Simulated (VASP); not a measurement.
# Co2Pd (P-3m1) in VASP: single point with PBEsol

Aim: the single point of Co2Pd with PBEsol.

All numbers are computed with VASP 6.6.1; they aren't measurements. Logs are shortened: lines on timing, memory, paths and dates and some standing lists are left out, and cuts for length are marked.

## Step 1: The cell of the first run

It takes space group P-3m1 (No. 164, trigonal). Conventional cell: a = 2.638 Å, b = 2.638 Å, c = 6.319 Å, α = 90.00°, β = 90.00°, γ = 120.00°. Within 3.5 Å of Pd (site symmetry -3m) lie 6 Pd at 2.64 Å and 6 Co at 2.68 Å. Co (site symmetry 3m) has 9 Co at 2.43 to 2.64 Å and 3 Pd at 2.68 Å within 3.2 Å.

## Step 2: Single point, PBEsol, collinear spin, ferromagnetic start

File INCAR:

```
PREC     = Accurate       # precision mode
ENCUT    = 690            # plane-wave cutoff, eV
EDIFF    = 1E-6           # SCF threshold, eV
ISMEAR   = -1             # smearing method
SIGMA    = 0.05           # smearing width, eV
LREAL    = F              # projectors in reciprocal space
LASPH    = T              # aspherical terms in the spheres
NELM     = 200            # most SCF steps
ALGO     = Normal         # electronic algorithm
ISIF     = 2              # what is computed and relaxed
LWAVE    = F              # write WAVECAR
LCHARG   = F              # write CHGCAR
ISPIN    = 2              # spin polarisation
MAGMOM   = 0 2.5 2.5      # initial moments
LORBIT   = 11             # projections on sites
NUPDOWN  = 5.0            # fixed moment
LMAXMIX  = 4              # l up to which the mixer works
GGA      = PS             # functional
NBANDS   = 37             # bands
GGA_COMPAT= F
```

File KPOINTS:

```
Automatic mesh
0
Gamma
  10 10 4
```

File POSCAR:

```
Co2Pd
1.0
    2.6379305253      0.0000000000      0.0000000000
   -1.3189652627      2.2845148484      0.0000000000
    0.0000000000      0.0000000000      6.3193440000
Pd Co
1 2
Direct
    0.0000000000      0.0000000000      0.0000000000
    0.6666666667      0.3333333333      0.3497780000
    0.3333333333      0.6666666667      0.6502220000
```

Potentials or basis: VASP PAW PBE potentials, release 64 (Pd_sv_GW, Co_sv).

On the command line:

```console
$ cat potpaw_PBE.64/Pd_sv_GW/POTCAR potpaw_PBE.64/Co_sv/POTCAR > POTCAR
$ mpirun -np 1 vasp_std > vasp.out
```

OUTCAR:

```text
PREC = Accurate
   ENCUT = 690
   EDIFF = 1E-6
   ISMEAR = -1
   LREAL = F
   LASPH = T
   NELM = 200
   ISIF = 2
   ISPIN = 2
   LORBIT = 11
   NUPDOWN = 5.0
   GGA = PS

 ion  position               nearest neighbor table
   1  0.000  0.000  0.000-
   2  0.667  0.333  0.350-   3 2.43   3 2.43   3 2.43
   3  0.333  0.667  0.650-   2 2.43   2 2.43   2 2.43

  LATTYP: Found a hexagonal cell.
 ALAT       =     2.6379305253
 C/A-ratio  =     2.3955687761

  Lattice vectors:

 A1 = (   2.6379305253,   0.0000000000,   0.0000000000)
 A2 = (  -1.3189652627,   2.2845148484,   0.0000000000)
 A3 = (   0.0000000000,   0.0000000000,   6.3193440000)

Analysis of symmetry for initial positions (statically):
=====================================================================
 Subroutine PRICEL returns:
 Original cell was already a primitive cell.

 Routine SETGRP: Setting up the symmetry group for a
 hexagonal supercell.

 Subroutine GETGRP returns: Found 12 space group operations
 (whereof 12 operations were pure point group operations)
 out of a pool of 24 trial point group operations.

The static configuration has the point symmetry D_3d.

Analysis of symmetry for dynamics (positions and initial velocities):
=====================================================================
 Subroutine PRICEL returns:
 Original cell was already a primitive cell.

 Routine SETGRP: Setting up the symmetry group for a
 hexagonal supercell.

 Subroutine GETGRP returns: Found 12 space group operations
 (whereof 12 operations were pure point group operations)
 out of a pool of 24 trial point group operations.

The dynamic configuration has the point symmetry D_3d.

Analysis of structural, dynamic, and magnetic symmetry:
=====================================================================
 Subroutine PRICEL returns:
 Original cell was already a primitive cell.

 Routine SETGRP: Setting up the symmetry group for a
 hexagonal supercell.

 Subroutine GETGRP returns: Found 12 space group operations
 (whereof 12 operations were pure point group operations)
 out of a pool of 24 trial point group operations.

The overall configuration has the point symmetry D_3d.

 Subroutine INISYM returns: Found 12 space group operations
 (whereof 12 operations are pure point group operations),
 and found     1 'primitive' translations

----------------------------------------------------------------------------------------

                                     Primitive cell

  volume of cell :      38.0828

  direct lattice vectors                    reciprocal lattice vectors
     2.637930525  0.000000000  0.000000000     0.379085040  0.218864850  0.000000000
    -1.318965263  2.284514848  0.000000000     0.000000000  0.437729700  0.000000000
     0.000000000  0.000000000  6.319344000     0.000000000  0.000000000  0.158244273

  length of vectors
     2.637930525  2.637930525  6.319344000     0.437729700  0.437729700  0.158244273

  position of ions in fractional coordinates (direct lattice)
     0.000000000  0.000000000  0.000000000
     0.666666667  0.333333333  0.349778000
     0.333333333  0.666666667  0.650222000

  ion indices of the primitive-cell ions
   primitive index   ion index
                 1           1
                 2           2
                 3           3

----------------------------------------------------------------------------------------

 KPOINTS: Automatic mesh

Automatic generation of k-mesh.
 Grid dimensions read from file:
 generate k-points for:   10   10    4

 Generating k-lattice:

  Cartesian coordinates                     Fractional coordinates (reciprocal lattice)
     0.037908504  0.021886485  0.000000000     0.100000000  0.000000000  0.000000000
     0.000000000  0.043772970  0.000000000     0.000000000  0.100000000  0.000000000
     0.000000000  0.000000000  0.039561068     0.000000000  0.000000000  0.250000000

  Length of vectors
     0.043772970  0.043772970  0.039561068

  Shift w.r.t. Gamma in fractional coordinates (k-lattice)
     0.000000000  0.000000000  0.000000000

 Subroutine IBZKPT returns following result:
 ===========================================

 Found     50 irreducible k-points:

 Following reciprocal coordinates:
            Coordinates               Weight
  0.000000  0.000000  0.000000      1.000000
  0.100000  0.000000  0.000000      6.000000
  0.200000  0.000000  0.000000      6.000000
  0.300000  0.000000  0.000000      6.000000
  0.400000  0.000000  0.000000      6.000000
  0.500000  0.000000  0.000000      3.000000
[... 16 lines left out ...]
  0.000000  0.400000  0.250000      6.000000
  0.500000  0.000000  0.250000      6.000000
 [... further k-points ...]
   k-points           NKPTS =     50   k-points in BZ     NKDIM =     50   number of bands    NBANDS=     37
   number of dos      NEDOS =    301   number of ions     NIONS =      3
   total plane-waves  NPLWV =  31104
   dimension x,y,z NGX =    24 NGY =   24 NGZ =   54
   dimension x,y,z NGXF=    48 NGYF=   48 NGZF=  108
   ions per type =               1   2
   NGX,Y,Z   is equivalent  to a cutoff of  15.13, 15.13, 14.21 a.u.
   NGXF,Y,Z  is equivalent  to a cutoff of  30.25, 30.25, 28.41 a.u.
 SYSTEM =  unknown system
   PREC   = accura    normal or accurate (medium, high low for compatibility)
   ISTART =      0    job   : 0-new  1-cont  2-samecut
   ICHARG =      2    charge: 1-file 2-atom 10-const
   ISPIN  =      2    spin polarized calculation?
   LNONCOLLINEAR =      F non collinear calculations
   LSORBIT =      F    spin-orbit coupling
   LASPH  =      T    aspherical Exc in radial PAW
   ENCUT  =  690.0 eV  50.71 Ry    7.12 a.u.   5.65  5.65 13.53*2*pi/ulx,y,z
   NELM   =    200;   NELMIN=  2; NELMDL= -5     # of ELM steps
   EDIFF  = 0.1E-05   stopping-criterion for ELM
   LREAL  =      F    real-space projection
   EDIFFG = 0.1E-04   stopping-criterion for IOM
   NSW    =      0    number of steps for IOM
   IBRION =     -1    ionic relax: 0-MD 1-quasi-New 2-CG
   NFREE  =      0    steps in history (QN), initial steepest desc. (CG)
   ISIF   =      2    stress and relaxation
   ISYM   =      2    0-nonsym 1-usesym 2-fastsym
   POTIM  = 0.5000    time-step for ionic-motion
   TEBEG  =    0.0;   TEEND  =   0.0 temperature during run
   PSTRESS=    0.0 pullay stress
   NELECT =      52.0000    total number of electrons
   NUPDOWN=       5.0000    fix difference up-down
   EMIN   =  10.00;   EMAX   =-10.00  energy-range for DOS
   EFERMI =   0.00;   METHOD = LEGACY
   ISMEAR =    -1;   SIGMA  =   0.05  broadening in eV -4-tet -1-fermi 0-gaus
   EFERMI_NEDOS =   21; number of points for ismear=-14 and -15
   IALGO  =     38    algorithm
   IMIX   =      4    mixing-type and parameters
     AMIX     =   0.40;   BMIX     =  1.00
     AMIX_MAG =   1.60;   BMIX_MAG =  1.00
  volume/ion in A,a.u.               =      12.69        85.67
  Fermi-wavevector in a.u.,A,eV,Ry     =   1.816210  3.432140 44.880455  3.298620
  Thomas-Fermi vector in A             =   2.873671
   LORBIT       =     11    0 simple, 1 ext, 2 COOP (PROOUT), +10 PAW based schemes
   GGA     = PS    functional components
   LHFCALC =     F    Hartree Fock is set to
   AEXX    =    0.0000 exact exchange contribution
   IVDW    =     0    specifies the selected vdW correction
   LEPSILON=     F    determine dielectric tensor
   LRPA    =     F    only Hartree local field effects (RPA)
 spin polarized calculation
  energy-cutoff  :      690.00
  volume of cell :       38.08
 maximum number of plane-waves:      1587
 NGX is ok and might be reduce to    24
   NGX = 11   NGY = 11   NGZ = 27

 number of electron      51.9999996 magnetization       4.9999999

 Free energy of the ion-electron system (eV)
  ---------------------------------------------------
  ext. energy  EPLUGINS =         0.00000000
  ---------------------------------------------------
  free energy    TOTEN  =       -19.41900108 eV

  energy without entropy =      -19.39491528  energy(sigma->0) =      -19.40695818

 E-fermi :   9.8103     XC(G=0): -13.6831

 val. band max:       10.9680962755   @ k =   0.4000   0.1000   0.0000
 cond. band min:       9.8128644648   @ k =   0.4000   0.1000   0.2500
 fundamental gap:     -1.1552318106
 Fermi energy:        11.1374748143

 spin component 1

 k-point     1 :       0.0000    0.0000    0.0000
  band No.  band energies     occupation
      1     -86.2029      1.00000
      2     -86.1676      1.00000
      3     -74.7623      1.00000
      4     -49.6263      1.00000
      5     -49.5176      1.00000
      6     -49.5176      1.00000
[... 29 lines left out ...]
     36      32.0179      0.00000
     37      32.0500      0.00000
[... 918 lines left out ...]
     36      23.8922      0.00000
     37      26.5171      0.00000

 [... further k-points ...]

 spin component 2

 k-point     1 :       0.0000    0.0000    0.0000
  band No.  band energies     occupation
      1     -83.6598      1.00000
      2     -83.6215      1.00000
      3     -74.2528      1.00000
      4     -47.1783      1.00000
      5     -47.0214      1.00000
      6     -47.0213      1.00000
[... 29 lines left out ...]
     36      32.5688      0.00000
     37      32.6658      0.00000
[... 918 lines left out ...]
     36      24.3929      0.00000
     37      26.9671      0.00000

 [... further k-points ...]

------------------------ aborting loop because EDIFF is reached ----------------------------------------

  FORCE on cell =-STRESS in cart. coord.  units (eV):
  Direction    XX          YY          ZZ          XY          YZ          ZX
  --------------------------------------------------------------------------------------
  -------------------------------------------------------------------------------------
  Total       -1.3124300     -1.3124300     -1.6002195      0.0000000     -0.0000000      0.0000000
  in kB      -55.2150422    -55.2150422    -67.3225893      0.0000000     -0.0000000      0.0000000
  external PRESSURE =     -59.2508912 kB  Pullay stress =       0.0000000 kB

 VOLUME and BASIS-vectors are now :
 -----------------------------------------------------------------------------
  energy-cutoff  :      690.00
  volume of cell :       38.08
      direct lattice vectors                 reciprocal lattice vectors
     2.637930525  0.000000000  0.000000000     0.379085040  0.218864850  0.000000000
    -1.318965263  2.284514848  0.000000000     0.000000000  0.437729700  0.000000000
     0.000000000  0.000000000  6.319344000     0.000000000  0.000000000  0.158244273

 POSITION                                       TOTAL-FORCE (eV/Angst)
 -----------------------------------------------------------------------------------
      0.00000      0.00000      0.00000         0.000000     -0.000000      0.000000
      1.31897      0.76150      2.21037         0.000000      0.000000     -0.108396
     -0.00000      1.52301      4.10898        -0.000000      0.000000      0.108396
 -----------------------------------------------------------------------------------
    total drift:                                0.000000     -0.000000      0.000000

  FREE ENERGIE OF THE ION-ELECTRON SYSTEM (eV)
  ---------------------------------------------------
  free  energy   TOTEN  =       -19.4190010812 eV

  energy  without entropy=      -19.3949152753  energy(sigma->0) =      -19.40695818

 total charge

# of ion       s       p       d       f       tot
--------------------------------------------------
    1        2.191   6.138   7.346   0.014  15.690
    2        2.237   6.104   6.618   0.000  14.960
    3        2.237   6.104   6.618   0.000  14.960
--------------------------------------------------
tot          6.666  18.347  20.583   0.014  45.610

 magnetization (x)

# of ion       s       p       d       f       tot
--------------------------------------------------
    1        0.005   0.007   0.607   0.000   0.619
    2        0.011   0.009   2.107   0.000   2.128
    3        0.011   0.009   2.107   0.000   2.128
--------------------------------------------------
tot          0.027   0.025   4.822   0.000   4.875
```

Run time: 4.8 min. Hardware: 1 thread of AMD EPYC 7R13 (Zen 3), shared host; peak memory 0.3 GiB.

What came out:

* Free energy: -19.4190 eV
* Pressure: -5.9 GPa
* Largest force: 0.108 eV/Å
* Net moment: 5.00 μB per cell
* Site moments: Pd +0.62; Co +2.13 μB
* Valence electrons inside the program's atomic spheres: Pd 15.69; Co 14.96

Forces on the atoms (eV/Å):
```
Pd   0.000  0.000  0.000
Co   0.000  0.000 -0.108
Co   0.000  0.000  0.108
```

Caveat: the cell stands under tension; the PAW data sets were made with another functional, which shifts forces and pressure a little; the total moment is fixed, so each spin has its own Fermi level and the state may be an excited one.
